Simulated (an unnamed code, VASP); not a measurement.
# HfS2: VASP beside the unnamed code, part 2 of 2

Aim: how closely do two programs agree when they are given the same cell, functional and k mesh? The cell is taken from a series of runs on this material, whose earlier steps may have relaxed, scaled, displaced or heated it; both programs get it as it stands.

VASP 6.6.1 and the unnamed code.

So far: Starting point; VASP: relaxation of cell and atoms, LDA.

### 3. The unnamed code: relaxation of cell and atoms, LDA

Level of this step: the unnamed code beside VASP: Kohn-Sham DFT, plane waves, LDA (unnamed code).

The unnamed code runs on its PAW soft_1 files.

The same cell, functional (in two slightly different forms), mesh and smearing now go to the unnamed code, which takes its cutoff from its data sets.

The input, input.yaml:

```yaml
crystal:
  lattice:
    - [3.5569216026, 0.0, 0.0]
    - [-1.7784608013, 3.0803844672, 0.0]
    - [0.0, 0.0, 5.6852684718]
  atoms:
    - { symbol: Hf, position: [0.0, 0.0, 0.0] }
    - { symbol: S, position: [0.6666666667, 0.3333333333, 0.7456948486] }
    - { symbol: S, position: [0.3333333333, 0.6666666667, 0.2543051514] }
kpoints:
  mp_grid: { grid: [9, 9, 6] }
hamiltonian:
  xc: lda
  pseudopotentials: { kind: paw, paw: { folder: soft_1 }, xc_functional: pbe }
scf:
  occupations: { method: gaussian, width: 0.02 }
  lower_state_search: "off"
output:
  forces: true
  stress: true
  eigenvalues: true
relax:
  adjacent_minimum: "off"
  f_tol: 0.005
  max_steps: 80
  cell: { stress_tol: 0.05 }
```

Command:

```bash
$ dft run input.yaml --threads 18 --pin off --max-ram 92160MiB --backend cuda --events-out ev --progress --plain --runs-dir out --max-vram 78GiB
```

Numbers of over 12 decimals in the logs are rounded to 6 here.

The log of the run:

```text
Engine: dft, aarch64-unknown-linux-gnu
Pseudopotentials: kind: paw
Pseudopotential: Hf, paw, valence charge 26, recommended cutoff 420 eV (normal), soft_1/Hf.paw
Pseudopotential: S, paw, valence charge 6, recommended cutoff 420 eV (normal), soft_1/S.paw
Functional definition: SPW92
  exchange = slater_x
  correlation = pw_c
device memory: the entry about to start is reckoned to put 1.8 GiB on a device that reports 118.4 GiB free (of which the cap on the GPU budget leaves the run 78.0 GiB)
GPU FFT provider: cuFFT
GPU libraries: cuBLAS 13.8.1, cuFFT 12.4.0, cuSOLVER 12.3.2
GPU matrix products: emulated (plane waves: as basis.precision tells), large ones in fixed point in workspaces of 1.00 GiB
Crystal: 3 atoms, lattice volume = 62.292 Å³
Basis set: ecut = 420 eV, 1213 PW (Γ)
Bands: 23, of which v1, the nominal top of the filled ones, is band 19 counted from 1 (18 counted from 0)
Symmetry: 12 space group operations
Space group: P-3m1 (ITA 164), of the structure as read, at distance tolerance 4.0e-5 Å
k-points: 62 of 486
Non-local potential: Hf, projectors of the file, l = 0: 3, l = 1: 2, l = 2: 2, l = 3: 3
Non-local potential: S, projectors of the file, l = 0: 2, l = 1: 2, l = 2: 1
PAW form: soft (Blöchl's): semilocal exchange-correlation on the pseudo side does not see the compensation charge
PAW frozen core: Hf, regenerated for the run's functional, and the local potential with it (the file was generated under x = pbe(κ = 0.804, μ = 0.219515), c = pbe(β = 0.066725))
PAW frozen core: S, regenerated for the run's functional, and the local potential with it (the file was generated under x = pbe(κ = 0.804, μ = 0.219515), c = pbe(β = 0.066725))
PAW one-centre angular grid: Hf, 590 points (default); XC on 64 Gauss nodes
PAW one-centre angular grid: S, 110 points (default); XC on 64 Gauss nodes
Initial density: superposition of atomic densities (chi_scale 0.1, normalization cell, long waves kept (reshape's long-wave potential 0.06 eV rms))
Initial wavefunctions: pseudopotential atomic-orbital guess
GPU buffer pool allocated for 23040 grid points (all kernels)
GPU transforms: local potential and band sums: pruned to the plane-wave sphere, on 24×24×40
Functional: x = slater, c = lda
SCF iter   1: F=—  HF=-17223.359297 eV  |F-HF|=—  |Δ(HF+E_count)|=         —  Δρ=6.83e-2  dr2=9.44e0  ethr=3.10e-3  ⟨swp⟩=6.1  Hψ=6774  notcnv=0
preconditioner: auto → Resta (q_TF=auto, 2.513 Å⁻¹)  ε∞=5.3  [insulator: Δε(μ)=0.026 eV  Ē_g=12.448 eV  σ=0.020 eV  W_gap=0.64  n_scr=22 (ndim 8)  ℏωp=25.8 eV  f_vac=0.010  D(μ)=0.93/eV (n_scr^D=2)  ε∞_Penn≈5.3]
SCF iter   2: F=—  HF=-17221.759708 eV  |F-HF|=—  |Δ(HF+E_count)|=    1.60e0  Δρ=2.99e-2  dr2=1.93e0  ethr=3.10e-3  ⟨swp⟩=4.0  Hψ=3591  notcnv=0
SCF iter   3: F=—  HF=-17221.359284 eV  |F-HF|=—  |Δ(HF+E_count)|=   4.00e-1  Δρ=8.13e-3  dr2=7.48e-2  ethr=3.10e-3  ⟨swp⟩=3.0  Hψ=2711  notcnv=0
SCF iter   4: F=—  HF=-17221.314649 eV  |F-HF|=—  |Δ(HF+E_count)|=   4.46e-2  Δρ=5.15e-3  dr2=1.58e-2  ethr=1.97e-4  ⟨swp⟩=3.1  Hψ=3503  notcnv=0
SCF iter   5: F=—  HF=-17221.313291 eV  |F-HF|=—  |Δ(HF+E_count)|=   1.36e-3  Δρ=1.04e-3  dr2=9.06e-4  ethr=4.15e-5  ⟨swp⟩=3.0  Hψ=2783  notcnv=0
SCF iter   6: F=—  HF=-17221.313006 eV  |F-HF|=—  |Δ(HF+E_count)|=   2.85e-4  Δρ=2.93e-4  dr2=7.98e-5  ethr=2.38e-6  ⟨swp⟩=2.0  Hψ=2356  notcnv=0
SCF iter   7: F=—  HF=-17221.313042 eV  |F-HF|=—  |Δ(HF+E_count)|=   3.61e-5  Δρ=9.15e-5  dr2=7.13e-6  ethr=2.10e-7  ⟨swp⟩=2.6  Hψ=2543  notcnv=0
SCF iter   8: F=—  HF=-17221.313044 eV  |F-HF|=—  |Δ(HF+E_count)|=   1.34e-6  Δρ=2.41e-5  dr2=6.11e-7  ethr=1.88e-8  ⟨swp⟩=2.0  Hψ=2465  notcnv=0
SCF iter   9: F=-17221.313044 eV  HF=-17221.313044 eV  |F-HF|=2.75e-8  |Δ(HF+E_count)|=   1.74e-8  Δρ=5.66e-6  dr2=2.86e-8  ethr=2.63e-10  ⟨swp⟩=7.0  Hψ=7964  notcnv=0
SCF 1 converged in 9 iterations: F = -17221.313044 eV  dr2 = 2.86e-8
  greatest PAW one-centre occupation: 0.998 electrons in one spin orbital (limit 2), on the Hf atom at site 0 (counted from 0), in its partial waves of l = 3
relax step   1: F+E_penalty+E_count = -17221.31304360 eV  Δ(F+E_penalty+E_count) = +0.000e0 eV  max|allowed force component| = 4.882e-4 eV/Å  Δτ_max = 0.0000 Å  P = -0.024 GPa  Ω = 62.292 Å³  (9 SCF iters, dr2 threshold 1.00e-7 eV, accepted)
device memory: the entry about to start is reckoned to put 1.8 GiB on a device that reports 118.4 GiB free (of which the cap on the GPU budget leaves the run 78.0 GiB)
GPU FFT provider: cuFFT
GPU libraries: cuBLAS 13.8.1, cuFFT 12.4.0, cuSOLVER 12.3.2
GPU matrix products: emulated (plane waves: as basis.precision tells), large ones in fixed point in workspaces of 1.00 GiB
Initial density: handed on by an earlier stage of this run
Initial wavefunctions: pseudopotential atomic-orbital guess (no wavefunctions were taken with the density)
GPU buffer pool allocated for 23040 grid points (all kernels)
GPU transforms: local potential and band sums: pruned to the plane-wave sphere, on 24×24×40
iter 1 solved again at ethr=6.92e-7 eV; its pass at ethr=3.10e-3 eV (dr2=2.63e-4 eV) is discarded
SCF iter   1: F=—  HF=-17221.312972 eV  |F-HF|=—  |Δ(HF+E_count)|=         —  Δρ=7.71e-6  dr2=6.48e-8  ethr=6.92e-7  ⟨swp⟩=3.6  Hψ=11025  notcnv=0
eigensolver tolerance schedule: the retry pair's looser diagonalisation over-reported the residual by 4055.67 of it (diagonalisation noise at 9.57 of the residual, at the tolerance the schedule requests for it); recorded, not acted on — ethr = c·dr2/N_el stays at c = 1.0e-1
preconditioner: auto → Resta (q_TF=auto, 2.513 Å⁻¹)  ε∞=5.8  [insulator: Δε(μ)=0.621 eV  Ē_g=11.717 eV  σ=0.020 eV  W_gap=1.00  n_scr=22 (ndim 8)  ℏωp=25.8 eV  f_vac=0.029  D(μ)=0.00/eV (n_scr^D=0)  ε∞_Penn≈5.8]
SCF iter   2: F=—  HF=-17221.313044 eV  |F-HF|=—  |Δ(HF+E_count)|=   7.17e-5  Δρ=5.12e-6  dr2=2.06e-8  ethr=1.71e-10  ⟨swp⟩=3.9  Hψ=3735  notcnv=0
SCF iter   3: F=—  HF=-17221.313044 eV  |F-HF|=—  |Δ(HF+E_count)|=   1.59e-9  Δρ=2.97e-6  dr2=8.48e-9  ethr=5.43e-11  ⟨swp⟩=2.7  Hψ=2694  notcnv=0
SCF iter   4: F=—  HF=-17221.313044 eV  |F-HF|=—  |Δ(HF+E_count)|=   1.86e-9  Δρ=1.44e-6  dr2=2.56e-9  ethr=2.23e-11  ⟨swp⟩=2.0  Hψ=2317  notcnv=0
SCF iter   5: F=—  HF=-17221.313044 eV  |F-HF|=—  |Δ(HF+E_count)|=  6.66e-10  Δρ=7.74e-7  dr2=4.86e-10  ethr=6.74e-12  ⟨swp⟩=2.0  Hψ=2383  notcnv=0
SCF iter   6: F=—  HF=-17221.313044 eV  |F-HF|=—  |Δ(HF+E_count)|=  1.09e-11  Δρ=4.66e-7  dr2=2.08e-10  ethr=1.28e-12  ⟨swp⟩=2.1  Hψ=2365  notcnv=0
SCF iter   7: F=—  HF=-17221.313044 eV  |F-HF|=—  |Δ(HF+E_count)|=  5.09e-11  Δρ=2.17e-7  dr2=5.00e-11  ethr=1.00e-12  ⟨swp⟩=1.4  Hψ=1452  notcnv=0
SCF iter   8: F=-17221.313044 eV  HF=-17221.313044 eV  |F-HF|=3.64e-12  |Δ(HF+E_count)|=  1.09e-11  Δρ=2.37e-8  dr2=5.80e-13  ethr=1.00e-12  ⟨swp⟩=7.0  Hψ=7605  notcnv=0
SCF 2 converged in 8 iterations: F = -17221.313044 eV  dr2 = 5.80e-13
relax step   2: F+E_penalty+E_count = -17221.31304362 eV  Δ(F+E_penalty+E_count) = -2.544e-8 eV  max|allowed force component| = 4.718e-4 eV/Å  Δτ_max = 0.0000 Å  P = -0.024 GPa  Ω = 62.292 Å³  stress off target by 3.83e-2 GPa  SCF on the basis re-selected at this cell (its energy is not comparable with the rows above)  (8 SCF iters)
basis re-selected at this cell: Δ(F+E_penalty+E_count) = -2.544e-8 eV, ΔP = -0.000 GPa vs the last step (what re-selecting the basis moved, of the pressure what is left beyond the Pulay correction that the steps carried, after the strain that the cell walked since its last selection, with what the two solves' SCF thresholds leave and, on support functions, any second-order correction that the steps lacked; it is no m [...]
SCF converged after 8 iterations
Free energy (F): -17221.313044 eV
Harris-Foulkes:  -17221.313044 eV  (|F-HF|=3.64e-12)
Internal energy: -17221.313044 eV  (E = F + TS)
E sigma→0 (E₀):  -17221.313044 eV
Fermi energy:    9.797635 eV
--- Per-component energies (eV) ---
  E_band       = -198.960513
  E_kinetic    = 620.409032
  E_local      = -9202.395225  (includes V_loc(G=0)·N_el)
  E_nonlocal   = 146.238278
  E_hartree    = 4373.543530
  E_xc         = -441.245132
  E_vxc        = -421.453824  (∫ρ·V_xc dr)
  E_paw        = -8609.211128  (= ΣΔE_a)
  E_vpaw       = -88.845915  (= ΣTr[D̂ρ^β])
  E_aug_tail   = 0.000096  (compensation charges beyond the density's cutoff)
  E_ewald      = -4111.415977
  E_core_change = 2.763483  (= ΣΔE_core)
  E_smearing   = -0.000000  (= −TS)
  E_closure    = 0.000000  (closes the sum)
  Σ components = -17221.313044   (vs F -17221.313044, Δ=0.00e0)
--- Forces (eV/Å), atoms counted from 1 ---
  atom   1  Hf     0.00000000    -0.00000000     0.00000000
  atom   2  S      0.00000000     0.00000000    -0.00047180
  atom   3  S      0.00000000    -0.00000000     0.00047180
  max |Σ_I F_I| component: 5.42e-20 eV/Å
--- Stress (GPa, compression-positive) ---
       -0.016834       0.000000       0.000000
        0.000000      -0.016834       0.000000
        0.000000       0.000000      -0.038252
  P = ⅓ Tr σ = -0.0240 GPa (-0.240 kbar)
--- Band table (eV; the first three rows and the last of 62) ---
  k-point 0: bands = [... 15 lower, 6.4189, 9.3218, 9.3218, 9.4875, 11.1512, 11.1512, 11.6842, 14.6115]
  k-point 1: bands = [... 15 lower, 6.4337, 8.9134, 9.2684, 9.2684, 11.1349, 11.1349, 11.8701, 14.7573]
  k-point 2: bands = [... 15 lower, 6.4642, 7.8308, 9.1641, 9.1641, 11.1017, 11.1017, 12.0390, 15.0755]
  k-point 61: bands = [... 15 lower, 5.4536, 6.8237, 7.4023, 7.4023, 12.0533, 12.4762, 12.4762, 15.7676]
--- Relaxed structure (1 steps of the walk, 1 accepted, 1 SCFs on fresh bases) ---
  F+E_penalty+E_count = -17221.31304362 eV   max|allowed force component| = 4.718e-4 eV/Å   (the final SCF, on the basis selected at the relaxed cell)
  cell:  # Å, volume = 62.2917 Å³
    - [3.556922, 0.0, 0.0]
    - [-1.778461, 3.080384, 0.0]
    - [0.0, 0.0, 5.6852684718]
  atoms:
    - { symbol: Hf, position: [0.0, 0.0, 0.0] }
    - { symbol: S, position: [0.666667, 0.333333, 0.745695] }
    - { symbol: S, position: [0.333333, 0.666667, 0.2543051514] }
```

Wall time 3.7 s (1 × NVIDIA GB200 (shared by up to 2 runs) with 18 threads of Arm Neoverse V2, shared host); peak memory 1.1 GiB.

Reading the cycles: dr2 is the Hartree energy of the density residual (eV), the measure of convergence; HF is the Harris–Foulkes estimate of the energy, which meets the free energy F at convergence.

### 4. Side by side

Known differences besides the potentials themselves: the two LDA forms differ slightly; the data sets hold 38 valence electrons in the unnamed code (on its PAW soft_1 files) and 22 in VASP; the cutoff is 420 eV in the unnamed code and 500 eV in VASP; VASP's log shows a relativistic correction to its local exchange, the unnamed code's none; the unnamed code adds a Pulay correction to the stress that steers its cell, VASP none. Total energies have different zeros and are not compared.

Both answers:

```
                                         quantity  unnamed  VASP  difference
                                      volume (Å³)   62.29  62.15     +0.23 %
edge a after relaxation, in the typed setting (Å)   3.557  3.554     +0.07 %
edge c after relaxation, in the typed setting (Å)   5.685  5.681     +0.08 %
```

### 5. Summary of results

| Quantity | Value |
| --- | --- |
| difference in volume (relaxation of cell and atoms, LDA) | 0.23 % |

What this shows: The difference in volume is 0.23 % (relaxation of cell and atoms, LDA), within the 1.2 % picked in this series as the mark of a large difference, as far as the stopping tolerances let one tell. The data sets hold unlike numbers of valence electrons (38 in the unnamed code and 22 in VASP), so part of the differences may come from the potentials. How closely two codes agree says nothing of how well the functional describes the real material.

[Lines on the potential files, build, host, timing and source positions are cut from VASP's logs without a mark.]

[Logs are printed without paths, hosts, clocks, repeated set-up lines and the standing remarks that a program may print on its own settings, such as how far it seeks lower states.]

[Hosts, paths, dates, database ids (printed as entryN), source tags and the programs' standing remarks are cut or masked in the printed files.]

[VASP runs that did not converge can be left out without a line of their own.]
